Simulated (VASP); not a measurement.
# MnZn3 (Pm-3m) in VASP: single point with r2SCAN

Aim: the single point of MnZn3 with r2SCAN.

Program: VASP 6.6.1. These are calculated values, not measurements. Logs are shortened: lines on timing, memory, paths and dates and some standing lists are left out, and cuts for length are marked.

## (1) The cell of the first run

Symmetry: Pm-3m, No. 221, cubic system. The conventional cell has a = 3.735 Å, b = 3.735 Å, c = 3.735 Å, α = 90.00°, β = 90.00°, γ = 90.00°. Within 3.5 Å of Mn (site symmetry m-3m) lie 12 Zn at 2.64 Å. Zn (site symmetry 4/mmm) has 4 Mn at 2.64 Å and 8 Zn at 2.64 Å within 3.5 Å.

## (2) Single point, r2SCAN, collinear spin, ferromagnetic start (13.02 Å³/atom)

File POSCAR:

```
MnZn3
1.0
    3.7346321864      0.0000000000      0.0000000000
    0.0000000000      3.7346321864      0.0000000000
    0.0000000000      0.0000000000      3.7346321864
Mn Zn
1 3
Direct
    0.0000000000      0.0000000000      0.0000000000
    0.0000000000      0.5000000000      0.5000000000
    0.5000000000      0.0000000000      0.5000000000
    0.5000000000      0.5000000000      0.0000000000
```

File INCAR.step1:

```
  PREC = Accurate
  ENCUT = 520
  ISMEAR = 0
  SIGMA = 0.1
  LREAL = F
  LASPH = T
  NELM = 150
  ISPIN = 2
  MAGMOM = 3.96 0 0 0
  LMAXMIX = 4
  NBANDS = 36
  GGA = PE
  ALGO = Normal
  EDIFF = 1E-4
  LWAVE = T
  LCHARG = F
```

File INCAR.step2:

```
  PREC = Accurate
  ENCUT = 520
  EDIFF = 1E-6
  ISMEAR = 0
  SIGMA = 0.1
  LREAL = F
  LASPH = T
  NELM = 150
  ALGO = Normal
  ISIF = 2
  LWAVE = F
  LCHARG = F
  ISPIN = 2
  MAGMOM = 3.96 0 0 0
  LORBIT = 11
  LMAXMIX = 4
  METAGGA = R2SCAN
  LMIXTAU = T
  NBANDS = 36
  ISTART = 1
```

File KPOINTS:

```
regular mesh
0
Gamma
  12 12 12
```

Potentials or basis: VASP PAW PBE potentials, release 64 (Mn_pv, Zn).

Run with:

```console
$ cat potpaw_PBE.64/Mn_pv/POTCAR potpaw_PBE.64/Zn/POTCAR > POTCAR
$ cp INCAR.step1 INCAR
$ mpirun -np 1 vasp_std > vasp.out
$ cp INCAR.step2 INCAR
$ mpirun -np 1 vasp_std > vasp.out
```

OUTCAR:

```text
PREC = Accurate
   ENCUT = 520
   EDIFF = 1E-6
   ISMEAR = 0
   LREAL = F
   LASPH = T
   NELM = 150
   ISIF = 2
   ISPIN = 2
   LORBIT = 11
   METAGGA = R2SCAN
   ISTART = 1

 ion  position               nearest neighbor table
   1  0.000  0.000  0.000-   2 2.64   3 2.64   4 2.64   2 2.64   3 2.64   2 2.64   4 2.64   2 2.64
                             3 2.64   4 2.64   3 2.64   4 2.64
   2  0.000  0.500  0.500-   1 2.64   3 2.64   4 2.64   1 2.64   4 2.64   1 2.64   3 2.64   1 2.64
                             3 2.64   4 2.64   4 2.64   3 2.64
   3  0.500  0.000  0.500-   1 2.64   2 2.64   4 2.64   1 2.64   4 2.64   2 2.64   4 2.64   4 2.64
                             1 2.64   2 2.64   1 2.64   2 2.64
   4  0.500  0.500  0.000-   1 2.64   2 2.64   3 2.64   2 2.64   3 2.64   1 2.64   3 2.64   3 2.64
                             1 2.64   2 2.64   2 2.64   1 2.64

  LATTYP: Found a simple cubic cell.
 ALAT       =     3.7346321864

  Lattice vectors:

 A1 = (   3.7346321864,   0.0000000000,   0.0000000000)
 A2 = (   0.0000000000,   3.7346321864,   0.0000000000)
 A3 = (   0.0000000000,   0.0000000000,   3.7346321864)

Analysis of symmetry for initial positions (statically):
=====================================================================
 Subroutine PRICEL returns:
 Original cell was already a primitive cell.

 Routine SETGRP: Setting up the symmetry group for a
 simple cubic supercell.

 Subroutine GETGRP returns: Found 48 space group operations
 (whereof 48 operations were pure point group operations)
 out of a pool of 48 trial point group operations.

The static configuration has the point symmetry O_h .

Analysis of symmetry for dynamics (positions and initial velocities):
=====================================================================
 Subroutine PRICEL returns:
 Original cell was already a primitive cell.

 Routine SETGRP: Setting up the symmetry group for a
 simple cubic supercell.

 Subroutine GETGRP returns: Found 48 space group operations
 (whereof 48 operations were pure point group operations)
 out of a pool of 48 trial point group operations.

The dynamic configuration has the point symmetry O_h .

Analysis of structural, dynamic, and magnetic symmetry:
=====================================================================
 Subroutine PRICEL returns:
 Original cell was already a primitive cell.

 Routine SETGRP: Setting up the symmetry group for a
 simple cubic supercell.

 Subroutine GETGRP returns: Found 48 space group operations
 (whereof 48 operations were pure point group operations)
 out of a pool of 48 trial point group operations.

The overall configuration has the point symmetry O_h .

 Subroutine INISYM returns: Found 48 space group operations
 (whereof 48 operations are pure point group operations),
 and found     1 'primitive' translations

----------------------------------------------------------------------------------------

                                     Primitive cell

  volume of cell :      52.0887

  direct lattice vectors                    reciprocal lattice vectors
     3.734632186  0.000000000  0.000000000     0.267763986  0.000000000  0.000000000
     0.000000000  3.734632186  0.000000000     0.000000000  0.267763986  0.000000000
     0.000000000  0.000000000  3.734632186     0.000000000  0.000000000  0.267763986

  length of vectors
     3.734632186  3.734632186  3.734632186     0.267763986  0.267763986  0.267763986

  position of ions in fractional coordinates (direct lattice)
     0.000000000  0.000000000  0.000000000
     0.000000000  0.500000000  0.500000000
     0.500000000  0.000000000  0.500000000
     0.500000000  0.500000000  0.000000000

  ion indices of the primitive-cell ions
   primitive index   ion index
                 1           1
                 2           2
                 3           3
                 4           4

----------------------------------------------------------------------------------------

 KPOINTS: regular mesh

Automatic generation of k-mesh.
 Grid dimensions read from file:
 generate k-points for:   12   12   12

 Generating k-lattice:

  Cartesian coordinates                     Fractional coordinates (reciprocal lattice)
     0.022313665  0.000000000  0.000000000     0.083333333  0.000000000  0.000000000
     0.000000000  0.022313665  0.000000000     0.000000000  0.083333333  0.000000000
     0.000000000  0.000000000  0.022313665     0.000000000  0.000000000  0.083333333

  Length of vectors
     0.022313665  0.022313665  0.022313665

  Shift w.r.t. Gamma in fractional coordinates (k-lattice)
     0.000000000  0.000000000  0.000000000

 Subroutine IBZKPT returns following result:
 ===========================================

 Found     84 irreducible k-points:

 Following reciprocal coordinates:
            Coordinates               Weight
  0.000000  0.000000  0.000000      1.000000
  0.083333  0.000000  0.000000      6.000000
  0.166667  0.000000  0.000000      6.000000
  0.250000  0.000000  0.000000      6.000000
  0.333333  0.000000  0.000000      6.000000
  0.416667  0.000000  0.000000      6.000000
[... 16 lines left out ...]
  0.333333  0.333333  0.000000     12.000000
  0.416667  0.333333  0.000000     24.000000
 [... further k-points ...]
   k-points           NKPTS =     84   k-points in BZ     NKDIM =     84   number of bands    NBANDS=     36
   number of dos      NEDOS =    301   number of ions     NIONS =      4
   total plane-waves  NPLWV =  21952
   dimension x,y,z NGX =    28 NGY =   28 NGZ =   28
   dimension x,y,z NGXF=    56 NGYF=   56 NGZF=   56
   ions per type =               1   3
   NGX,Y,Z   is equivalent  to a cutoff of  12.46, 12.46, 12.46 a.u.
   NGXF,Y,Z  is equivalent  to a cutoff of  24.93, 24.93, 24.93 a.u.
 SYSTEM =  unknown system
   PREC   = accura    normal or accurate (medium, high low for compatibility)
   ISTART =      1    job   : 0-new  1-cont  2-samecut
   ICHARG =      0    charge: 1-file 2-atom 10-const
   ISPIN  =      2    spin polarized calculation?
   LNONCOLLINEAR =      F non collinear calculations
   LSORBIT =      F    spin-orbit coupling
   LASPH  =      T    aspherical Exc in radial PAW
   ENCUT  =  520.0 eV  38.22 Ry    6.18 a.u.   6.94  6.94  6.94*2*pi/ulx,y,z
   NELM   =    150;   NELMIN=  2; NELMDL=  0     # of ELM steps
   EDIFF  = 0.1E-05   stopping-criterion for ELM
   LREAL  =      F    real-space projection
[... 7 lines left out ...]
   TEBEG  =    0.0;   TEEND  =   0.0 temperature during run
   PSTRESS=    0.0 pullay stress
   NELECT =      49.0000    total number of electrons
   NUPDOWN=      -1.0000    fix difference up-down
   EMIN   =  10.00;   EMAX   =-10.00  energy-range for DOS
   EFERMI =   0.00;   METHOD = LEGACY
   ISMEAR =     0;   SIGMA  =   0.10  broadening in eV -4-tet -1-fermi 0-gaus
   EFERMI_NEDOS =   21; number of points for ismear=-14 and -15
   IALGO  =     38    algorithm
   IMIX   =      4    mixing-type and parameters
     AMIX     =   0.40;   BMIX     =  1.00
     AMIX_MAG =   1.60;   BMIX_MAG =  1.00
  volume/ion in A,a.u.               =      13.02        87.88
  Fermi-wavevector in a.u.,A,eV,Ry     =   1.604079  3.031269 35.008725  2.573069
  Thomas-Fermi vector in A             =   2.700640
   LORBIT       =     11    0 simple, 1 ext, 2 COOP (PROOUT), +10 PAW based schemes
   METAGGA = R2SCAN    functional components
   LHFCALC =     F    Hartree Fock is set to
   AEXX    =    0.0000 exact exchange contribution
   IVDW    =     0    specifies the selected vdW correction
   LEPSILON=     F    determine dielectric tensor
   LRPA    =     F    only Hartree local field effects (RPA)
 spin polarized calculation
 Gauss-broadening in eV      SIGMA  =   0.10
  energy-cutoff  :      520.00
  volume of cell :       52.09
 maximum number of plane-waves:      1420
 NGX is ok and might be reduce to    28
   NGX = 13   NGY = 13   NGZ = 13

 number of electron      49.0000148 magnetization       3.0849480

 Free energy of the ion-electron system (eV)
  ---------------------------------------------------
  ext. energy  EPLUGINS =         0.00000000
  ---------------------------------------------------
  free energy    TOTEN  =       -41.81909842 eV

  energy without entropy =      -41.81005541  energy(sigma->0) =      -41.81457691

 E-fermi :   4.9727     XC(G=0): -13.7045

 val. band max:        4.9618212939   @ k =   0.1667   0.0833   0.0833
 cond. band min:       4.9745602844   @ k =   0.5000   0.3333   0.0833
 fundamental gap:      0.0127389904
 Fermi energy:         4.9727053427

 spin component 1

 k-point     1 :       0.0000    0.0000    0.0000
  band No.  band energies     occupation
      1     -46.9403      1.00000
      2     -46.9403      1.00000
      3     -46.9403      1.00000
      4      -6.0745      1.00000
      5      -3.8728      1.00000
      6      -3.5711      1.00000
[... 28 lines left out ...]
     35      16.7899      0.00000
     36      16.7899      0.00000

 k-point     2 :       0.0833    0.0000    0.0000
  band No.  band energies     occupation
      1     -46.9405      1.00000
      2     -46.9402      1.00000
      3     -46.9402      1.00000
      4      -5.9928      1.00000
      5      -3.8512      1.00000
      6      -3.5599      1.00000
[... 28 lines left out ...]
     35      16.5062      0.00000
     36      16.5062      0.00000
[... 817 lines left out ...]
     35      17.0740      0.00000
     36      17.6161      0.00000

 k-point    24 :       0.4167    0.3333    0.0000
  band No.  band energies     occupation
      1     -46.9439      1.00000
      2     -46.9431      1.00000
      3     -46.9400      1.00000
      4      -3.5634      1.00000
      5      -3.2404      1.00000
      6      -3.1763      1.00000
[... 28 lines left out ...]
     35      17.0110      0.00000
     36      17.6006      0.00000

 [... further k-points ...]

 spin component 2

 k-point     1 :       0.0000    0.0000    0.0000
  band No.  band energies     occupation
      1     -42.2329      1.00000
      2     -42.2329      1.00000
      3     -42.2329      1.00000
      4      -6.2809      1.00000
      5      -3.8386      1.00000
      6      -3.5892      1.00000
[... 28 lines left out ...]
     35      17.4331      0.00000
     36      17.4331      0.00000

 k-point     2 :       0.0833    0.0000    0.0000
  band No.  band energies     occupation
      1     -42.2334      1.00000
      2     -42.2329      1.00000
      3     -42.2329      1.00000
      4      -6.1985      1.00000
      5      -3.8177      1.00000
      6      -3.5794      1.00000
[... 28 lines left out ...]
     35      17.0544      0.00000
     36      17.0545      0.00000
[... 817 lines left out ...]
     35      17.7079      0.00000
     36      18.1207      0.00000

 k-point    24 :       0.4167    0.3333    0.0000
  band No.  band energies     occupation
      1     -42.2386      1.00000
      2     -42.2373      1.00000
      3     -42.2326      1.00000
      4      -3.6813      1.00000
      5      -3.2901      1.00000
      6      -3.2248      1.00000
[... 28 lines left out ...]
     35      17.6378      0.00000
     36      17.9823      0.00000

 [... further k-points ...]

------------------------ aborting loop because EDIFF is reached ----------------------------------------

  FORCE on cell =-STRESS in cart. coord.  units (eV):
  Direction    XX          YY          ZZ          XY          YZ          ZX
  --------------------------------------------------------------------------------------
  -------------------------------------------------------------------------------------
  Total        2.3601372      2.3601372      2.3601372     -0.0000000      0.0000000     -0.0000000
  in kB       72.5946000     72.5946000     72.5946000     -0.0000000      0.0000000     -0.0000000
  external PRESSURE =      72.5946000 kB  Pullay stress =       0.0000000 kB

 VOLUME and BASIS-vectors are now :
 -----------------------------------------------------------------------------
  energy-cutoff  :      520.00
  volume of cell :       52.09
      direct lattice vectors                 reciprocal lattice vectors
     3.734632186  0.000000000  0.000000000     0.267763986  0.000000000  0.000000000
     0.000000000  3.734632186  0.000000000     0.000000000  0.267763986  0.000000000
     0.000000000  0.000000000  3.734632186     0.000000000  0.000000000  0.267763986

 POSITION                                       TOTAL-FORCE (eV/Angst)
 -----------------------------------------------------------------------------------
      0.00000      0.00000      0.00000         0.000000      0.000000      0.000000
      0.00000      1.86732      1.86732         0.000000      0.000000      0.000000
      1.86732      0.00000      1.86732         0.000000      0.000000      0.000000
      1.86732      1.86732      0.00000         0.000000      0.000000      0.000000
 -----------------------------------------------------------------------------------
    total drift:                                0.000000      0.000000      0.000000

  FREE ENERGIE OF THE ION-ELECTRON SYSTEM (eV)
  ---------------------------------------------------
  free  energy   TOTEN  =       -41.8190984189 eV

  energy  without entropy=      -41.8100554093  energy(sigma->0) =      -41.81457691

 total charge

# of ion       s       p       d       tot
------------------------------------------
    1        0.307   6.259   5.060  11.626
    2        0.614   0.594   9.734  10.943
    3        0.614   0.594   9.734  10.943
    4        0.614   0.594   9.734  10.943
--------------------------------------------------
tot          2.148   8.042  34.264  44.454

 magnetization (x)

# of ion       s       p       d       tot
------------------------------------------
    1        0.039   0.017   3.357   3.413
    2       -0.041  -0.055   0.006  -0.090
    3       -0.041  -0.055   0.006  -0.090
    4       -0.041  -0.055   0.006  -0.090
--------------------------------------------------
tot         -0.083  -0.148   3.374   3.143
```

Wall time 18 min (1 thread of Oxide Virtual Turin-like, shared host); peak memory 0.31 GiB.

What came out:

| Property | Result |
| --- | --- |
| Free energy | -41.8191 eV |
| Pressure | 7.3 GPa |
| Net moment | 3.08 μB per cell |
| Site moments | Mn +3.41; Zn -0.09 μB |
| Valence electrons inside the program's atomic spheres | Mn 11.63; Zn 10.94 |

Caveat: the cell stands under pressure; the PAW data sets were made with another functional, which shifts forces and pressure a little.
